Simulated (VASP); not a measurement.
# Ti2CCl2 in VASP: further runs, part 2 of 3

VASP 6.6.1. The steps go on from the part before.

### Step 3. Work function, PBE

Contents of INCAR:

```
ALGO = Normal ; DIPOL = 0.5 0.5 0.500
EDIFF = 1E-6 ; ENCUT = 520
GGA = PE ; IDIPOL = 3
ISIF = 2 ; ISMEAR = -1
LASPH = True ; LCHARG = True
LDIPOL = True ; LELF = True
LREAL = False ; LVACPOTAV = True
LVHAR = True ; LWAVE = False
NELM = 100 ; PREC = Accurate
SIGMA = 0.05
```

Contents of KPOINTS:

```
k-points
0
Gamma
  7 7 1
```

Contents of POSCAR:

```
Ti2CCl2
1.0
    3.2337955393      0.0000000000      0.0000000000
   -1.6168977697      2.8005490877      0.0000000000
    0.0000000000      0.0000000000     29.8065792579
Cl Ti C
4 4 2
Direct
    0.3333333300      0.6666666600      0.2516222991
    0.6666666700      0.3333333400      0.4378077452
    0.3333333300      0.6666666600      0.5621922548
    0.6666666700      0.3333333400      0.7483777009
    0.6666666700      0.3333333400      0.3082159092
    0.3333333300      0.6666666600      0.3812141350
    0.6666666700      0.3333333400      0.6187858650
    0.3333333300      0.6666666600      0.6917840908
    0.0000000000      0.0000000000      0.3447150221
    0.0000000000      0.0000000000      0.6552849779
```

Potentials or basis: VASP PAW PBE potentials, release 64 (Cl, Ti_sv, C).

Run with:

```
$ cat potpaw_PBE.64/Cl/POTCAR potpaw_PBE.64/Ti_sv/POTCAR potpaw_PBE.64/C/POTCAR > POTCAR
$ mpirun -np 1 vasp_std > vasp.out
```

OUTCAR:

```text
EDIFF = 1E-6
   ENCUT = 520
   GGA = PE
   ISIF = 2
   ISMEAR = -1
   LASPH = True
   LREAL = False
   NELM = 100
   PREC = Accurate

 ion  position               nearest neighbor table
   1  0.333  0.667  0.252-   5 2.52   5 2.52   5 2.52
   2  0.667  0.333  0.438-   6 2.52   6 2.52   6 2.52
   3  0.333  0.667  0.562-   7 2.52   7 2.52   7 2.52
   4  0.667  0.333  0.748-   8 2.52   8 2.52   8 2.52
   5  0.667  0.333  0.308-   9 2.16   9 2.16   9 2.16   1 2.52   1 2.52   1 2.52   6 2.87   6 2.87
                             6 2.87
   6  0.333  0.667  0.381-   9 2.16   9 2.16   9 2.16   2 2.52   2 2.52   2 2.52   5 2.87   5 2.87
                             5 2.87
   7  0.667  0.333  0.619-  10 2.16  10 2.16  10 2.16   3 2.52   3 2.52   3 2.52   8 2.87   8 2.87
                             8 2.87
   8  0.333  0.667  0.692-  10 2.16  10 2.16  10 2.16   4 2.52   4 2.52   4 2.52   7 2.87   7 2.87
                             7 2.87
   9  0.000  0.000  0.345-   5 2.16   6 2.16   5 2.16   6 2.16   5 2.16   6 2.16
  10  0.000  0.000  0.655-   8 2.16   7 2.16   8 2.16   7 2.16   8 2.16   7 2.16

  LATTYP: Found a hexagonal cell.
 ALAT       =     3.2337955393
 C/A-ratio  =     9.2172120642

  Lattice vectors:

 A1 = (   3.2337955393,   0.0000000000,   0.0000000000)
 A2 = (  -1.6168977697,   2.8005490877,   0.0000000000)
 A3 = (   0.0000000000,   0.0000000000,  29.8065792579)

Analysis of symmetry for initial positions (statically):
=====================================================================
 Subroutine PRICEL returns:
 Original cell was already a primitive cell.

 Routine SETGRP: Setting up the symmetry group for a
 hexagonal supercell.

 Subroutine GETGRP returns: Found 12 space group operations
 (whereof 12 operations were pure point group operations)
 out of a pool of 24 trial point group operations.

The static configuration has the point symmetry D_3d.

Analysis of symmetry for dynamics (positions and initial velocities):
=====================================================================
 Subroutine PRICEL returns:
 Original cell was already a primitive cell.

 Routine SETGRP: Setting up the symmetry group for a
 hexagonal supercell.

 Subroutine GETGRP returns: Found 12 space group operations
 (whereof 12 operations were pure point group operations)
 out of a pool of 24 trial point group operations.

The dynamic configuration has the point symmetry D_3d.

 Subroutine INISYM returns: Found 12 space group operations
 (whereof 12 operations are pure point group operations),
 and found     1 'primitive' translations

----------------------------------------------------------------------------------------

                                     Primitive cell

  volume of cell :     269.9404

  direct lattice vectors                    reciprocal lattice vectors
     3.233795539  0.000000000  0.000000000     0.309234145  0.178536417  0.000000000
    -1.616897770  2.800549088  0.000000000     0.000000000  0.357072834  0.000000000
     0.000000000  0.000000000 29.806579258     0.000000000  0.000000000  0.033549640

  length of vectors
[... 57 lines left out ...]
  0.285714  0.000000  0.000000      6.000000
  0.428571  0.000000  0.000000      6.000000
  0.142857  0.142857  0.000000      6.000000
  0.285714  0.142857  0.000000     12.000000
  0.428571  0.142857  0.000000      6.000000
  0.285714  0.285714  0.000000      6.000000
   k-points           NKPTS =      8   k-points in BZ     NKDIM =      8   number of bands    NBANDS=     50
   number of dos      NEDOS =    301   number of ions     NIONS =     10
   total plane-waves  NPLWV = 129024
   dimension x,y,z NGX =    24 NGY =   24 NGZ =  224
   dimension x,y,z NGXF=    48 NGYF=   48 NGZF=  448
   ions per type =               4   4   2
   NGX,Y,Z   is equivalent  to a cutoff of  12.34, 12.34, 12.49 a.u.
   NGXF,Y,Z  is equivalent  to a cutoff of  24.68, 24.68, 24.99 a.u.
 SYSTEM =  unknown system
   PREC   = accura    normal or accurate (medium, high low for compatibility)
   ISTART =      0    job   : 0-new  1-cont  2-samecut
   ICHARG =      2    charge: 1-file 2-atom 10-const
   ISPIN  =      1    spin polarized calculation?
   LNONCOLLINEAR =      F non collinear calculations
   LSORBIT =      F    spin-orbit coupling
   LASPH  =      T    aspherical Exc in radial PAW
   ENCUT  =  520.0 eV  38.22 Ry    6.18 a.u.   6.01  6.01 55.42*2*pi/ulx,y,z
   NELM   =    100;   NELMIN=  2; NELMDL= -5     # of ELM steps
   EDIFF  = 0.1E-05   stopping-criterion for ELM
[... 8 lines left out ...]
   TEBEG  =    0.0;   TEEND  =   0.0 temperature during run
   PSTRESS=    0.0 pullay stress
   NELECT =      84.0000    total number of electrons
   NUPDOWN=      -1.0000    fix difference up-down
   EMIN   =  10.00;   EMAX   =-10.00  energy-range for DOS
   EFERMI =   0.00;   METHOD = LEGACY
   ISMEAR =    -1;   SIGMA  =   0.05  broadening in eV -4-tet -1-fermi 0-gaus
   EFERMI_NEDOS =   21; number of points for ismear=-14 and -15
   IALGO  =     38    algorithm
   IMIX   =      4    mixing-type and parameters
     AMIX     =   0.40;   BMIX     =  1.00
     AMIX_MAG =   1.60;   BMIX_MAG =  1.00
  volume/ion in A,a.u.               =      26.99       182.16
  Fermi-wavevector in a.u.,A,eV,Ry     =   1.109376  2.096416 16.744885  1.230714
  Thomas-Fermi vector in A             =   2.245914
   LORBIT       =      0    0 simple, 1 ext, 2 COOP (PROOUT), +10 PAW based schemes
   GGA     = PE    functional components
   LHFCALC =     F    Hartree Fock is set to
   AEXX    =    0.0000 exact exchange contribution
   IVDW    =     0    specifies the selected vdW correction
   LEPSILON=     F    determine dielectric tensor
   LRPA    =     F    only Hartree local field effects (RPA)
 non-spin polarized calculation
  energy-cutoff  :      520.00
  volume of cell :      269.94
 maximum number of plane-waves:      7350
   NGX = 13   NGY = 13   NGZ =111

 dipolmoment           0.000000      0.000000      0.000000 electrons x Angstroem

 number of electron      83.9999963 magnetization

 dipolmoment           0.000000      0.000000     -0.000000 electrons x Angstroem

 Free energy of the ion-electron system (eV)
  ---------------------------------------------------
  ext. energy  EPLUGINS =         0.00000000
  ---------------------------------------------------
  free energy    TOTEN  =       -70.96458774 eV

  energy without entropy =      -70.93790754  energy(sigma->0) =      -70.95124764

 E-fermi :   2.2098     XC(G=0):  -6.5215

 val. band max:        2.1641626592   @ k =   0.1429   0.1429   0.0000
 cond. band min:       2.3267643287   @ k =   0.1429   0.0000   0.0000
 fundamental gap:      0.1626016694
 Fermi energy:         2.2097873101

 k-point     1 :       0.0000    0.0000    0.0000
  band No.  band energies     occupation
      1     -55.3194      2.00000
      2     -55.3194      2.00000
      3     -55.2442      2.00000
      4     -55.2442      2.00000
      5     -31.8034      2.00000
      6     -31.8034      2.00000
[... 413 lines left out ...]
     49       4.0784      0.00000
     50       4.1141      0.00000

------------------------ aborting loop because EDIFF is reached ----------------------------------------

  FORCE on cell =-STRESS in cart. coord.  units (eV):
  Direction    XX          YY          ZZ          XY          YZ          ZX
  --------------------------------------------------------------------------------------
  -------------------------------------------------------------------------------------
  Total       -0.3251746     -0.3251746     -0.3242485      0.0000000     -0.0000000     -0.0000000
  in kB       -1.9300091     -1.9300091     -1.9245125      0.0000000     -0.0000000     -0.0000000
  external PRESSURE =      -1.9281769 kB  Pullay stress =       0.0000000 kB

 VOLUME and BASIS-vectors are now :
 -----------------------------------------------------------------------------
  energy-cutoff  :      520.00
  volume of cell :      269.94
      direct lattice vectors                 reciprocal lattice vectors
     3.233795539  0.000000000  0.000000000     0.309234145  0.178536417  0.000000000
    -1.616897770  2.800549088  0.000000000     0.000000000  0.357072834  0.000000000
     0.000000000  0.000000000 29.806579258     0.000000000  0.000000000  0.033549640

 POSITION                                       TOTAL-FORCE (eV/Angst)
 -----------------------------------------------------------------------------------
     -0.00000      1.86703      7.50000        -0.000000     -0.000000      0.114525
      1.61690      0.93352     13.04955        -0.000000     -0.000000     -0.131878
     -0.00000      1.86703     16.75703         0.000000      0.000000      0.131878
      1.61690      0.93352     22.30658         0.000000     -0.000000     -0.114525
      1.61690      0.93352      9.18686        -0.000000     -0.000000     -0.218704
     -0.00000      1.86703     11.36269         0.000000     -0.000000      0.218019
      1.61690      0.93352     18.44389         0.000000      0.000000     -0.218019
     -0.00000      1.86703     20.61972        -0.000000     -0.000000      0.218704
      0.00000      0.00000     10.27478        -0.000000     -0.000000     -0.001099
      0.00000      0.00000     19.53180        -0.000000     -0.000000      0.001099
 -----------------------------------------------------------------------------------
    total drift:                                0.000000     -0.000000     -0.000000

  FREE ENERGIE OF THE ION-ELECTRON SYSTEM (eV)
  ---------------------------------------------------
  free  energy   TOTEN  =       -70.9645877437 eV

  energy  without entropy=      -70.9379075414  energy(sigma->0) =      -70.95124764

 vacuum level on the upper side and lower side of the slab         6.746         6.746
```

Run time: 5.9 min. Hardware: 1 thread of Intel Xeon Platinum 8175M at 2.50GHz (Skylake/Cascade Lake), shared host; peak memory 0.39 GiB.

Results:

- Free energy: -70.9646 eV
- Largest force: 0.219 eV/Å
- Band gap on the k mesh: none (metal or under the smearing width)
- Work function of the upper face: 4.54 eV
- Work function of the lower face: 4.54 eV

Forces in eV/Å, atoms in the order of the input:
```
Cl   0.000  0.000  0.115
Cl   0.000  0.000 -0.132
Cl   0.000  0.000  0.132
Cl   0.000  0.000 -0.115
Ti   0.000  0.000 -0.219
Ti   0.000  0.000  0.218
Ti   0.000  0.000 -0.218
Ti   0.000  0.000  0.219
C    0.000  0.000 -0.001
C    0.000  0.000  0.001
```

Caveat: semilocal functionals often make such compounds metallic where correlation or magnetic order opens a gap, which also shifts bond lengths.

### Step 4. Work function, PBEsol

Changes to INCAR since step 3:

```diff
@@ -2,3 +2,3 @@
 EDIFF = 1E-6 ; ENCUT = 520
-GGA = PE ; IDIPOL = 3
+GGA = PS ; IDIPOL = 3
 ISIF = 2 ; ISMEAR = -1
```

KPOINTS is that of step 3.

POSCAR is that of step 3.

Potentials or basis: VASP PAW PBE potentials, release 64 (Cl, Ti_sv, C).

Run with:

```
$ cat potpaw_PBE.64/Cl/POTCAR potpaw_PBE.64/Ti_sv/POTCAR potpaw_PBE.64/C/POTCAR > POTCAR
$ mpirun -np 1 vasp_std > vasp.out
```

OUTCAR:

```text
EDIFF = 1E-6
   ENCUT = 520
   GGA = PS
   ISIF = 2
   ISMEAR = -1
   LASPH = True
   LREAL = False
   NELM = 100
   PREC = Accurate

 ion  position               nearest neighbor table
   1  0.333  0.667  0.252-   5 2.52   5 2.52   5 2.52
   2  0.667  0.333  0.438-   6 2.52   6 2.52   6 2.52
   3  0.333  0.667  0.562-   7 2.52   7 2.52   7 2.52
   4  0.667  0.333  0.748-   8 2.52   8 2.52   8 2.52
   5  0.667  0.333  0.308-   9 2.16   9 2.16   9 2.16   1 2.52   1 2.52   1 2.52   6 2.87   6 2.87
                             6 2.87
   6  0.333  0.667  0.381-   9 2.16   9 2.16   9 2.16   2 2.52   2 2.52   2 2.52   5 2.87   5 2.87
                             5 2.87
   7  0.667  0.333  0.619-  10 2.16  10 2.16  10 2.16   3 2.52   3 2.52   3 2.52   8 2.87   8 2.87
                             8 2.87
   8  0.333  0.667  0.692-  10 2.16  10 2.16  10 2.16   4 2.52   4 2.52   4 2.52   7 2.87   7 2.87
                             7 2.87
   9  0.000  0.000  0.345-   5 2.16   6 2.16   5 2.16   6 2.16   5 2.16   6 2.16
  10  0.000  0.000  0.655-   8 2.16   7 2.16   8 2.16   7 2.16   8 2.16   7 2.16

  LATTYP: Found a hexagonal cell.
 ALAT       =     3.2337955393
 C/A-ratio  =     9.2172120642

[... 611 lines left out ...]
     49       4.0232      0.00000
     50       4.0613      0.00000

------------------------ aborting loop because EDIFF is reached ----------------------------------------

  FORCE on cell =-STRESS in cart. coord.  units (eV):
  Direction    XX          YY          ZZ          XY          YZ          ZX
  --------------------------------------------------------------------------------------
  -------------------------------------------------------------------------------------
  Total       -4.9153777     -4.9153777     -4.0849538      0.0000000     -0.0000000      0.0000000
  in kB      -29.1742430    -29.1742430    -24.2454275      0.0000000     -0.0000000      0.0000000
  external PRESSURE =     -27.5313045 kB  Pullay stress =       0.0000000 kB

 VOLUME and BASIS-vectors are now :
 -----------------------------------------------------------------------------
  energy-cutoff  :      520.00
  volume of cell :      269.94
      direct lattice vectors                 reciprocal lattice vectors
     3.233795539  0.000000000  0.000000000     0.309234145  0.178536417  0.000000000
    -1.616897770  2.800549088  0.000000000     0.000000000  0.357072834  0.000000000
     0.000000000  0.000000000 29.806579258     0.000000000  0.000000000  0.033549640

 POSITION                                       TOTAL-FORCE (eV/Angst)
 -----------------------------------------------------------------------------------
     -0.00000      1.86703      7.50000        -0.000000     -0.000000      0.430959
      1.61690      0.93352     13.04955        -0.000000     -0.000000     -0.428270
     -0.00000      1.86703     16.75703        -0.000000      0.000000      0.428270
      1.61690      0.93352     22.30658         0.000000     -0.000000     -0.430959
      1.61690      0.93352      9.18686         0.000000     -0.000000     -0.181131
     -0.00000      1.86703     11.36269         0.000000     -0.000000      0.182192
      1.61690      0.93352     18.44389         0.000000      0.000000     -0.182192
     -0.00000      1.86703     20.61972        -0.000000     -0.000000      0.181131
      0.00000      0.00000     10.27478        -0.000000     -0.000000     -0.001079
      0.00000      0.00000     19.53180        -0.000000     -0.000000      0.001079
 -----------------------------------------------------------------------------------
    total drift:                                0.000000     -0.000000     -0.000000

  FREE ENERGIE OF THE ION-ELECTRON SYSTEM (eV)
  ---------------------------------------------------
  free  energy   TOTEN  =       -75.1877385442 eV

  energy  without entropy=      -75.1619186468  energy(sigma->0) =      -75.17482860

 vacuum level on the upper side and lower side of the slab         6.708         6.708
```

OSZICAR:

```text
N       E                     dE             d eps       ncg     rms          rms(c)
DAV:   1     0.108945191625E+04    0.10895E+04   -0.42096E+04   856   0.168E+03
DAV:   2     0.890983546315E+02   -0.10004E+04   -0.97284E+03   894   0.499E+02
DAV:   3    -0.733634498222E+02   -0.16246E+03   -0.15979E+03  1236   0.179E+02
DAV:   4    -0.913824028351E+02   -0.18019E+02   -0.17925E+02  1168   0.538E+01
[... 18 lines left out ...]
DAV:  23    -0.751877226415E+02   -0.10510E-04   -0.38299E-07   576   0.240E-03    0.136E-03
DAV:  24    -0.751877306757E+02   -0.80342E-05   -0.19508E-07   550   0.200E-03    0.467E-04
DAV:  25    -0.751877354541E+02   -0.47784E-05   -0.18123E-07   566   0.155E-03    0.470E-04
DAV:  26    -0.751877381341E+02   -0.26800E-05   -0.13734E-07   550   0.119E-03    0.212E-04
DAV:  27    -0.751877385442E+02   -0.41006E-06   -0.39328E-08   498   0.737E-04
   1 F= -.75187739E+02 E0= -.75174829E+02  d E =-.258199E-01
```

stdout:

```text
POSCAR found type information on POSCAR ClTiC
 POSCAR found :  3 types and      10 ions
 scaLAPACK will be used
 -----------------------------------------------------------------------------
[... 23 lines left out ...]
|     Did not find any points to average over, which means that no vacuum     |
|     field-free region was found. Please increase the size of  your cell     |
|     in the dimension of the dipole correction to obtain accurate            |
|     workfunction values.                                                    |
|                                                                             |
 -----------------------------------------------------------------------------
```

Wall time 4.8 min (1 thread of Intel Xeon Platinum 8175M at 2.50GHz (Skylake/Cascade Lake), shared host); peak memory 0.4 GiB.

Results:

| Quantity | Value |
| --- | --- |
| Free energy | -75.1877 eV |
| Largest force | 0.431 eV/Å |
| Band gap on the k mesh | none (metal or under the smearing width) |
| Work function of the upper face | 4.57 eV |
| Work function of the lower face | 4.57 eV |

Forces in eV/Å, atoms in the order of the input:
```
Cl   0.000  0.000  0.431
Cl   0.000  0.000 -0.428
Cl   0.000  0.000  0.428
Cl   0.000  0.000 -0.431
Ti   0.000  0.000 -0.181
Ti   0.000  0.000  0.182
Ti   0.000  0.000 -0.182
Ti   0.000  0.000  0.181
C    0.000  0.000 -0.001
C    0.000  0.000  0.001
```

Caveat: the PAW data sets were made with another functional, which shifts forces and pressure a little; semilocal functionals often make such compounds metallic where correlation or magnetic order opens a gap, which also shifts bond lengths.

(Continued in part 3 of 3.)
